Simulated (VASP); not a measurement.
# Ag3Au (I4/mmm) in VASP: further runs

Runs on Ag3Au. Level: PBEsol. Tasks: single point.

Program: VASP 6.6.1. These are calculated values, not measurements. Logs are shortened: lines on timing, memory, paths and dates and some standing lists are left out, and cuts for length are marked.

### Step 1. The cell of the first run

It takes space group I4/mmm (No. 139, tetragonal). Conventional cell: a = 4.035 Å, b = 4.035 Å, c = 8.028 Å, α = 90.00°, β = 90.00°, γ = 90.00°. Within 3.7 Å of Au (site symmetry 4/mmm) lie 12 Ag at 2.85 Å. Ag (site symmetry 4/mmm) has 8 Ag at 2.85 Å and 4 Au at 2.85 Å within 3.7 Å. Within 3.7 Å of Ag (site symmetry -4m2) lie 4 Au at 2.85 Å and 8 Ag at 2.85 Å.

### Step 2. Single point, PBEsol (16.34 Å³/atom)

INCAR

```
SYSTEM = Ag3Au
PREC     = Accurate       ! precision mode
ENCUT    = 520            ! plane-wave cutoff, eV
EDIFF    = 1E-6           ! SCF threshold, eV
ISMEAR   = -1             ! smearing method
SIGMA    = 0.05           ! smearing width, eV
LREAL    = .FALSE.        ! projectors in reciprocal space
LASPH    = .TRUE.         ! aspherical terms in the spheres
NELM     = 100            ! most SCF steps
ALGO     = Fast           ! electronic algorithm
ISIF     = 2              ! what is computed and relaxed
LWAVE    = .FALSE.        ! write WAVECAR
LCHARG   = .FALSE.        ! write CHGCAR
GGA      = PS             ! functional
NBANDS   = 30             ! bands
```

KPOINTS

```
regular mesh
0
G
  9 9 9
  0 0 0
```

POSCAR

```
Ag3Au
1.0
   -2.0174585705      2.0174585705      4.0139525485
    2.0174585705     -2.0174585705      4.0139525485
    2.0174585705      2.0174585705     -4.0139525485
Au Ag
1 3
Direct
    0.0000000000      0.0000000000      0.0000000000
    0.5000000000      0.5000000000      0.0000000000
    0.2500000000      0.7500000000      0.5000000000
    0.7500000000      0.2500000000      0.5000000000
```

Potentials or basis: VASP PAW PBE potentials, release 64 (Au, Ag).

Run with:

```bash
> cat potpaw_PBE.64/Au/POTCAR potpaw_PBE.64/Ag/POTCAR > POTCAR
> mpirun -np 1 vasp_std > vasp.out
```

OUTCAR:

```text
SYSTEM = Ag3Au
   PREC = Accurate
   ENCUT = 520
   EDIFF = 1E-6
   ISMEAR = -1
   LREAL = .FALSE.
   LASPH = .TRUE.
   NELM = 100
   ISIF = 2
   GGA = PS

 ion  position               nearest neighbor table
   1  0.000  0.000  0.000-   4 2.85   3 2.85   3 2.85   4 2.85   3 2.85   4 2.85   4 2.85   3 2.85
                             2 2.85   2 2.85   2 2.85   2 2.85
   2  0.500  0.500  0.000-   3 2.85   4 2.85   3 2.85   4 2.85   3 2.85   4 2.85   3 2.85   4 2.85
                             1 2.85   1 2.85   1 2.85   1 2.85
   3  0.250  0.750  0.500-   1 2.85   2 2.85   1 2.85   2 2.85   1 2.85   2 2.85   1 2.85   2 2.85
                             4 2.85   4 2.85   4 2.85   4 2.85
   4  0.750  0.250  0.500-   2 2.85   1 2.85   1 2.85   2 2.85   1 2.85   2 2.85   2 2.85   1 2.85
                             3 2.85   3 2.85   3 2.85   3 2.85

  LATTYP: Found a body centered tetragonal cell.
 ALAT       =     4.0349171410
 C/A-ratio  =     1.9896084149

  Lattice vectors:

 A1 = (  -2.0174585705,   2.0174585705,   4.0139525485)
 A2 = (   2.0174585705,  -2.0174585705,   4.0139525485)
 A3 = (   2.0174585705,   2.0174585705,  -4.0139525485)

Analysis of symmetry for initial positions (statically):
=====================================================================
 Subroutine PRICEL returns:
 Original cell was already a primitive cell.

 Routine SETGRP: Setting up the symmetry group for a
 body centered tetragonal supercell.

 Subroutine GETGRP returns: Found 16 space group operations
 (whereof 16 operations were pure point group operations)
 out of a pool of 16 trial point group operations.

The static configuration has the point symmetry D_4h.

Analysis of symmetry for dynamics (positions and initial velocities):
=====================================================================
 Subroutine PRICEL returns:
 Original cell was already a primitive cell.

 Routine SETGRP: Setting up the symmetry group for a
 body centered tetragonal supercell.

 Subroutine GETGRP returns: Found 16 space group operations
 (whereof 16 operations were pure point group operations)
 out of a pool of 16 trial point group operations.

The dynamic configuration has the point symmetry D_4h.

 Subroutine INISYM returns: Found 16 space group operations
 (whereof 16 operations are pure point group operations),
 and found     1 'primitive' translations

----------------------------------------------------------------------------------------

                                     Primitive cell

  volume of cell :      65.3494

  direct lattice vectors                    reciprocal lattice vectors
    -2.017458571  2.017458571  4.013952548     0.000000000  0.247836564  0.124565498
     2.017458571 -2.017458571  4.013952548     0.247836564  0.000000000  0.124565498
     2.017458571  2.017458571 -4.013952548     0.247836564  0.247836564  0.000000000

  length of vectors
     4.924641432  4.924641432  4.924641432     0.277379750  0.277379750  0.350493830

  position of ions in fractional coordinates (direct lattice)
     0.000000000  0.000000000  0.000000000
     0.500000000  0.500000000  0.000000000
     0.250000000  0.750000000  0.500000000
     0.750000000  0.250000000  0.500000000

  ion indices of the primitive-cell ions
   primitive index   ion index
                 1           1
                 2           2
                 3           3
                 4           4

----------------------------------------------------------------------------------------

 KPOINTS: regular mesh

Automatic generation of k-mesh.
 Grid dimensions read from file:
 generate k-points for:    9    9    9

 Generating k-lattice:

  Cartesian coordinates                     Fractional coordinates (reciprocal lattice)
     0.000000000  0.027537396  0.013840611     0.111111111 -0.000000000  0.000000000
     0.027537396  0.000000000  0.013840611    -0.000000000  0.111111111  0.000000000
     0.027537396  0.027537396  0.000000000     0.000000000  0.000000000  0.111111111

  Length of vectors
     0.030819972  0.030819972  0.038943759

  Shift w.r.t. Gamma in fractional coordinates (k-lattice)
     0.000000000  0.000000000  0.000000000

 Subroutine IBZKPT returns following result:
 ===========================================

 Found     75 irreducible k-points:

 Following reciprocal coordinates:
            Coordinates               Weight
  0.000000  0.000000  0.000000      1.000000
  0.111111  0.000000 -0.000000      8.000000
  0.222222  0.000000 -0.000000      8.000000
  0.333333  0.000000  0.000000      8.000000
  0.444444  0.000000 -0.000000      8.000000
  0.111111  0.111111 -0.000000      8.000000
[... 16 lines left out ...]
 -0.333333  0.333333  0.000000      4.000000
  0.444444  0.444444 -0.000000      8.000000
 [... further k-points ...]
   k-points           NKPTS =     75   k-points in BZ     NKDIM =     75   number of bands    NBANDS=     30
   number of dos      NEDOS =    301   number of ions     NIONS =      4
   total plane-waves  NPLWV =  64000
   dimension x,y,z NGX =    40 NGY =   40 NGZ =   40
   dimension x,y,z NGXF=    80 NGYF=   80 NGZF=   80
   ions per type =               1   3
   NGX,Y,Z   is equivalent  to a cutoff of  13.50, 13.50, 13.50 a.u.
   NGXF,Y,Z  is equivalent  to a cutoff of  27.01, 27.01, 27.01 a.u.
 SYSTEM =  Ag3Au
   PREC   = accura    normal or accurate (medium, high low for compatibility)
   ISTART =      0    job   : 0-new  1-cont  2-samecut
   ICHARG =      2    charge: 1-file 2-atom 10-const
   ISPIN  =      1    spin polarized calculation?
   LNONCOLLINEAR =      F non collinear calculations
   LSORBIT =      F    spin-orbit coupling
   LASPH  =      T    aspherical Exc in radial PAW
   ENCUT  =  520.0 eV  38.22 Ry    6.18 a.u.   9.16  9.16  9.16*2*pi/ulx,y,z
   NELM   =    100;   NELMIN=  2; NELMDL= -5     # of ELM steps
   EDIFF  = 0.1E-05   stopping-criterion for ELM
   LREAL  =      F    real-space projection
   EDIFFG = 0.1E-04   stopping-criterion for IOM
   NSW    =      0    number of steps for IOM
   IBRION =     -1    ionic relax: 0-MD 1-quasi-New 2-CG
   NFREE  =      0    steps in history (QN), initial steepest desc. (CG)
   ISIF   =      2    stress and relaxation
   ISYM   =      2    0-nonsym 1-usesym 2-fastsym
   POTIM  = 0.5000    time-step for ionic-motion
   TEBEG  =    0.0;   TEEND  =   0.0 temperature during run
   PSTRESS=    0.0 pullay stress
   NELECT =      44.0000    total number of electrons
   NUPDOWN=      -1.0000    fix difference up-down
   EMIN   =  10.00;   EMAX   =-10.00  energy-range for DOS
   EFERMI =   0.00;   METHOD = LEGACY
   ISMEAR =    -1;   SIGMA  =   0.05  broadening in eV -4-tet -1-fermi 0-gaus
   EFERMI_NEDOS =   21; number of points for ismear=-14 and -15
   IALGO  =     68    algorithm
   IMIX   =      4    mixing-type and parameters
     AMIX     =   0.40;   BMIX     =  1.00
     AMIX_MAG =   1.60;   BMIX_MAG =  1.00
  volume/ion in A,a.u.               =      16.34       110.25
  Fermi-wavevector in a.u.,A,eV,Ry     =   1.434868  2.711507 28.012296  2.058846
  Thomas-Fermi vector in A             =   2.554229
   LORBIT       =      0    0 simple, 1 ext, 2 COOP (PROOUT), +10 PAW based schemes
   GGA     = PS    functional components
   LHFCALC =     F    Hartree Fock is set to
   AEXX    =    0.0000 exact exchange contribution
   IVDW    =     0    specifies the selected vdW correction
   LEPSILON=     F    determine dielectric tensor
   LRPA    =     F    only Hartree local field effects (RPA)
 non-spin polarized calculation
 RMM-DIIS sequential band-by-band and
  energy-cutoff  :      520.00
  volume of cell :       65.35
 maximum number of plane-waves:      1783
 NGX is ok and might be reduce to    40
   NGX = 19   NGY = 19   NGZ = 19

 number of electron      44.0000000 magnetization

 Free energy of the ion-electron system (eV)
  ---------------------------------------------------
  ext. energy  EPLUGINS =         0.00000000
  ---------------------------------------------------
  free energy    TOTEN  =       -14.02841474 eV

  energy without entropy =      -14.02204679  energy(sigma->0) =      -14.02523077

 E-fermi :   9.0556     XC(G=0): -12.7877

 val. band max:        9.0470454725   @ k =  -0.4444  -0.4444   0.1111
 cond. band min:       9.0944297354   @ k =  -0.2222  -0.4444   0.1111
 fundamental gap:      0.0473842628
 Fermi energy:         9.0555634178

 k-point     1 :       0.0000    0.0000    0.0000
  band No.  band energies     occupation
      1       0.3517      2.00000
      2       2.2525      2.00000
      3       2.4448      2.00000
      4       3.1121      2.00000
      5       3.1697      2.00000
      6       3.8271      2.00000
[... 22 lines left out ...]
     29      16.7336      0.00000
     30      17.3949      0.00000

 k-point     2 :       0.1111    0.0000   -0.0000
  band No.  band energies     occupation
      1       0.5212      2.00000
      2       2.3467      2.00000
      3       2.5265      2.00000
      4       3.1271      2.00000
      5       3.1833      2.00000
      6       3.5695      2.00000
[... 22 lines left out ...]
     29      17.1059      0.00000
     30      18.6200      0.00000

 k-point     3 :       0.2222    0.0000   -0.0000
  band No.  band energies     occupation
      1       1.0063      2.00000
      2       2.6137      2.00000
      3       2.7657      2.00000
      4       3.0482      2.00000
      5       3.2664      2.00000
      6       3.3880      2.00000
[... 22 lines left out ...]
     29      17.7304      0.00000
     30      18.7503      0.00000

 k-point     4 :       0.3333    0.0000    0.0000
  band No.  band energies     occupation
      1       1.7205      2.00000
      2       2.9984      2.00000
      3       3.0389      2.00000
      4       3.1420      2.00000
      5       3.3210      2.00000
      6       3.3599      2.00000
[... 22 lines left out ...]
     29      18.7198      0.00000
     30      19.1499      0.00000

 k-point     5 :       0.4444    0.0000   -0.0000
  band No.  band energies     occupation
      1       2.4420      2.00000
      2       3.2331      2.00000
      3       3.2683      2.00000
      4       3.3643      2.00000
      5       3.3709      2.00000
      6       3.5258      2.00000
[... 22 lines left out ...]
     29      20.2713      0.00000
     30      20.7710      0.00000
[... 526 lines left out ...]
     29      20.0420      0.00000
     30      22.0346      0.00000

 k-point    22 :      -0.4444    0.3333    0.0000
  band No.  band energies     occupation
      1       2.2829      2.00000
      2       2.5258      2.00000
      3       2.9131      2.00000
      4       3.2806      2.00000
      5       3.7399      2.00000
      6       3.7929      2.00000
[... 22 lines left out ...]
     29      20.1199      0.00000
     30      22.1622      0.00000

 k-point    23 :      -0.3333    0.3333    0.0000
  band No.  band energies     occupation
      1       2.2285      2.00000
      2       2.6809      2.00000
      3       2.7283      2.00000
      4       3.0559      2.00000
      5       3.6923      2.00000
      6       3.7386      2.00000
[... 22 lines left out ...]
     29      21.9033      0.00000
     30      22.6481      0.00000

 k-point    24 :       0.4444    0.4444   -0.0000
  band No.  band energies     occupation
      1       2.1299      2.00000
      2       2.3527      2.00000
      3       3.2394      2.00000
      4       3.4072      2.00000
      5       3.8213      2.00000
      6       3.8434      2.00000
[... 22 lines left out ...]
     29      19.7233      0.00000
     30      20.0457      0.00000

 [... further k-points ...]
[... 5 lines left out ...]
  --------------------------------------------------------------------------------------
  -------------------------------------------------------------------------------------
  Total        1.1769859      1.1769859      1.1498440      0.0000000      0.0000000      0.0000000
  in kB       28.8562820     28.8562820     28.1908406      0.0000000      0.0000000      0.0000000
  external PRESSURE =      28.6344682 kB  Pullay stress =       0.0000000 kB

 VOLUME and BASIS-vectors are now :
 -----------------------------------------------------------------------------
  energy-cutoff  :      520.00
  volume of cell :       65.35
      direct lattice vectors                 reciprocal lattice vectors
    -2.017458571  2.017458571  4.013952548     0.000000000  0.247836564  0.124565498
     2.017458571 -2.017458571  4.013952548     0.247836564  0.000000000  0.124565498
     2.017458571  2.017458571 -4.013952548     0.247836564  0.247836564  0.000000000

 POSITION                                       TOTAL-FORCE (eV/Angst)
 -----------------------------------------------------------------------------------
      0.00000      0.00000      0.00000        -0.000000      0.000000      0.000000
      0.00000      0.00000      4.01395        -0.000000      0.000000      0.000000
      2.01746      0.00000      2.00698        -0.000000      0.000000      0.000000
      0.00000      2.01746      2.00698         0.000000     -0.000000     -0.000000
 -----------------------------------------------------------------------------------
    total drift:                               -0.000000     -0.000000      0.000000

  FREE ENERGIE OF THE ION-ELECTRON SYSTEM (eV)
  ---------------------------------------------------
  free  energy   TOTEN  =       -14.0284147375 eV

  energy  without entropy=      -14.0220467948  energy(sigma->0) =      -14.02523077
```

It took 2 min on 1 thread of AMD EPYC 9R45 (Zen 5), shared host; peak memory 0.29 GiB.

Results:

| Quantity | Value |
| --- | --- |
| Free energy | -14.0284 eV |
| Pressure | 2.9 GPa |
| Band gap on the k mesh | zero (bands 22 and 23 overlap by 4.46 eV) |

Caveat: the PAW data sets were made with another functional, which shifts forces and pressure a little; spin-orbit coupling is left out, which moves the levels of the heavy elements.

### Step 3. Single point, PBEsol (16.68 Å³/atom)

This run uses another cell than the first one, of 16.68 Å³/atom.

INCAR

```
  PREC = Accurate
  ENCUT = 520
  EDIFF = 1E-6
  ISMEAR = -1
  SIGMA = 0.05
  LREAL = F
  LASPH = T
  NELM = 100
  ALGO = Fast
  ISIF = 2
  LWAVE = F
  LCHARG = F
  GGA = PS
  NBANDS = 30
```

KPOINTS

```
Automatic mesh
0
Gamma
  9 9 9
```

POSCAR

```
Ag3Au
1.0
   -2.0316664933      2.0316664933      4.0422207513
    2.0316664933     -2.0316664933      4.0422207513
    2.0316664933      2.0316664933     -4.0422207513
Au Ag
1 3
Direct
    0.0000000000      0.0000000000      0.0000000000
    0.5000000000      0.5000000000      0.0000000000
    0.2500000000      0.7500000000      0.5000000000
    0.7500000000      0.2500000000      0.5000000000
```

Potentials or basis: VASP PAW PBE potentials, release 64 (Au, Ag).

Run with:

```bash
> cat potpaw_PBE.64/Au/POTCAR potpaw_PBE.64/Ag/POTCAR > POTCAR
> mpirun -np 1 vasp_std > vasp.out
```

Wall time 2.7 min (1 thread of AMD EPYC 9R45 (Zen 5), shared host); peak memory 0.29 GiB.

The run converged. Its results:

```yaml
Free_energy: -14.0412 eV
Pressure: -0.1 GPa
Band_gap_on_the_k_mesh: zero (bands 22 and 23 overlap by 4.42 eV)
```

Stress tensor (GPa, compression positive):
```
-0.08  0.00  0.00
 0.00 -0.08  0.00
 0.00  0.00 -0.16
```

Levels at points of the mesh, in eV from the Fermi level:
```csv
k point,band 19,band 20,band 21,band 22,band 23,band 24,band 25,band 26
"(0.00, 0.00, 0.00)",-2.37,-2.37,-2.10,1.51,5.53,5.92,5.92,6.43
```

Caveat: the PAW data sets were made with another functional, which shifts forces and pressure a little; spin-orbit coupling is left out, which moves the levels of the heavy elements.

### Step 4. Single point, PBEsol (17.03 Å³/atom)

This run uses another cell than the first one, of 17.03 Å³/atom.

INCAR

```
ALGO = Fast
EDIFF = 1E-6
ENCUT = 520
GGA = PS
ISIF = 2
ISMEAR = -1
LASPH = True
LCHARG = False
LREAL = False
LWAVE = False
NBANDS = 30
NELM = 100
PREC = Accurate
SIGMA = 0.05
```

KPOINTS

```
k-points
0
Gamma
  9 9 9
```

POSCAR

```
Ag3Au
1.0
   -2.0456784292      2.0456784292      4.0700990167
    2.0456784292     -2.0456784292      4.0700990167
    2.0456784292      2.0456784292     -4.0700990167
Au Ag
1 3
Direct
    0.0000000000      0.0000000000      0.0000000000
    0.5000000000      0.5000000000      0.0000000000
    0.2500000000      0.7500000000      0.5000000000
    0.7500000000      0.2500000000      0.5000000000
```

Run with:

```bash
> cat potpaw_PBE.64/Au/POTCAR potpaw_PBE.64/Ag/POTCAR > POTCAR
> mpirun -np 1 vasp_std > vasp.out
```

Run time: 3.1 min. Hardware: 1 thread of AMD EPYC 9R45 (Zen 5), shared host; peak memory 0.29 GiB.

Results (log left out):

| Quantity | Value |
| --- | --- |
| Free energy | -14.0300 eV |
| Pressure | -2.7 GPa |
| Band gap on the k mesh | zero (bands 22 and 23 overlap by 4.39 eV) |

Stress tensor (GPa, compression positive):
```
-2.66  0.00  0.00
 0.00 -2.66  0.00
 0.00  0.00 -2.75
```

Levels at points of the mesh, in eV from the Fermi level:
| k point | band 19 | band 20 | band 21 | band 22 | band 23 | band 24 | band 25 | band 26 |
| --- | --- | --- | --- | --- | --- | --- | --- | --- |
| (0.00, 0.00, 0.00) | -2.35 | -2.35 | -2.09 | 1.55 | 5.40 | 5.86 | 5.86 | 6.36 |

Caveat: the PAW data sets were made with another functional, which shifts forces and pressure a little; spin-orbit coupling is left out, which moves the levels of the heavy elements.

### Step 5. Single point, PBEsol

This run uses another cell than the first one, of 17.38 Å³/atom.

INCAR

```
SYSTEM = Ag3Au
PREC = Accurate ; ENCUT = 520
EDIFF = 1E-7 ; ISMEAR = -1
SIGMA = 0.05 ; LREAL = .False.
LASPH = .True. ; NELM = 80
ALGO = Fast ; ISIF = 2
LWAVE = .False. ; LCHARG = .False.
GGA = PS ; NBANDS = 30
```

KPOINTS

```
regular mesh
0
Gamma
  9 9 9
  0 0 0
```

POSCAR

```
Ag3Au
1.0
   -2.0595010000      2.0595010000      4.0976005200
    2.0595010000     -2.0595010000      4.0976005200
    2.0595010000      2.0595010000     -4.0976005200
Au Ag
1 3
Direct
    0.0000000000      0.0000000000      0.0000000000
    0.5000000000      0.5000000000      0.0000000000
    0.2500000000      0.7500000000      0.5000000000
    0.7500000000      0.2500000000      0.5000000000
```

Run with:

```bash
> cat potpaw_PBE.64/Au/POTCAR potpaw_PBE.64/Ag/POTCAR > POTCAR
> mpirun -np 1 vasp_std > vasp.out
```

Run time: 4.1 min. Hardware: 1 thread of AMD EPYC 9R45 (Zen 5), shared host; peak memory 0.3 GiB.

Results (log left out):

* Free energy: -13.9978 eV
* Pressure: -4.9 GPa
* Band gap on the k mesh: zero (bands 22 and 23 overlap by 4.36 eV)

Stress tensor (GPa, compression positive):
```
-4.87  0.00  0.00
 0.00 -4.87  0.00
 0.00  0.00 -4.97
```

Levels at points of the mesh, in eV from the Fermi level:
```tsv
k point	band 20	band 21	band 22	band 23	band 24	band 25
(0.00, 0.00, 0.00)	-2.35	-2.09	1.58	5.27	5.79	5.79
```

Caveat: the cell stands under tension; the PAW data sets were made with another functional, which shifts forces and pressure a little; spin-orbit coupling is left out, which moves the levels of the heavy elements.

### Step 6. Summary

```csv
cell,further INCAR settings,gap on the mesh (eV),pressure (GPa)
"a = 4.925 Å, angles 131.6, 131.6, 70.8°, 4 atoms",ALGO = Fast; EDIFF = 1e-06; NBANDS = 30,none,2.9
"a = 4.959 Å, angles 131.6, 131.6, 70.8°, 4 atoms",ALGO = Fast; EDIFF = 1e-06; NBANDS = 30,none,-0.1
"a = 4.994 Å, angles 131.6, 131.6, 70.8°, 4 atoms",ALGO = Fast; EDIFF = 1e-06; NBANDS = 30,none,-2.7
"a = 5.027 Å, angles 131.6, 131.6, 70.8°, 4 atoms",ALGO = Fast; EDIFF = 1e-07; NBANDS = 30,none,-4.9
```

Alike in all rows: task single point; level PBEsol; potentials or basis VASP PAW PBE potentials, release 64 (Au, Ag); no spin polarisation; k mesh 9 × 9 × 9; cutoff (eV) 520; smearing fermi-dirac 0.05 eV.

Caveats: the PAW data sets were made with another functional, which shifts forces and pressure a little; spin-orbit coupling is left out, which moves the levels of the heavy elements; the cell stands under tension (at least some runs).

Total energies depend on the potentials used, so only differences within one code and one set of settings carry meaning.

The gap in the log of VASP goes by the Fermi energy; the results here count the filled bands.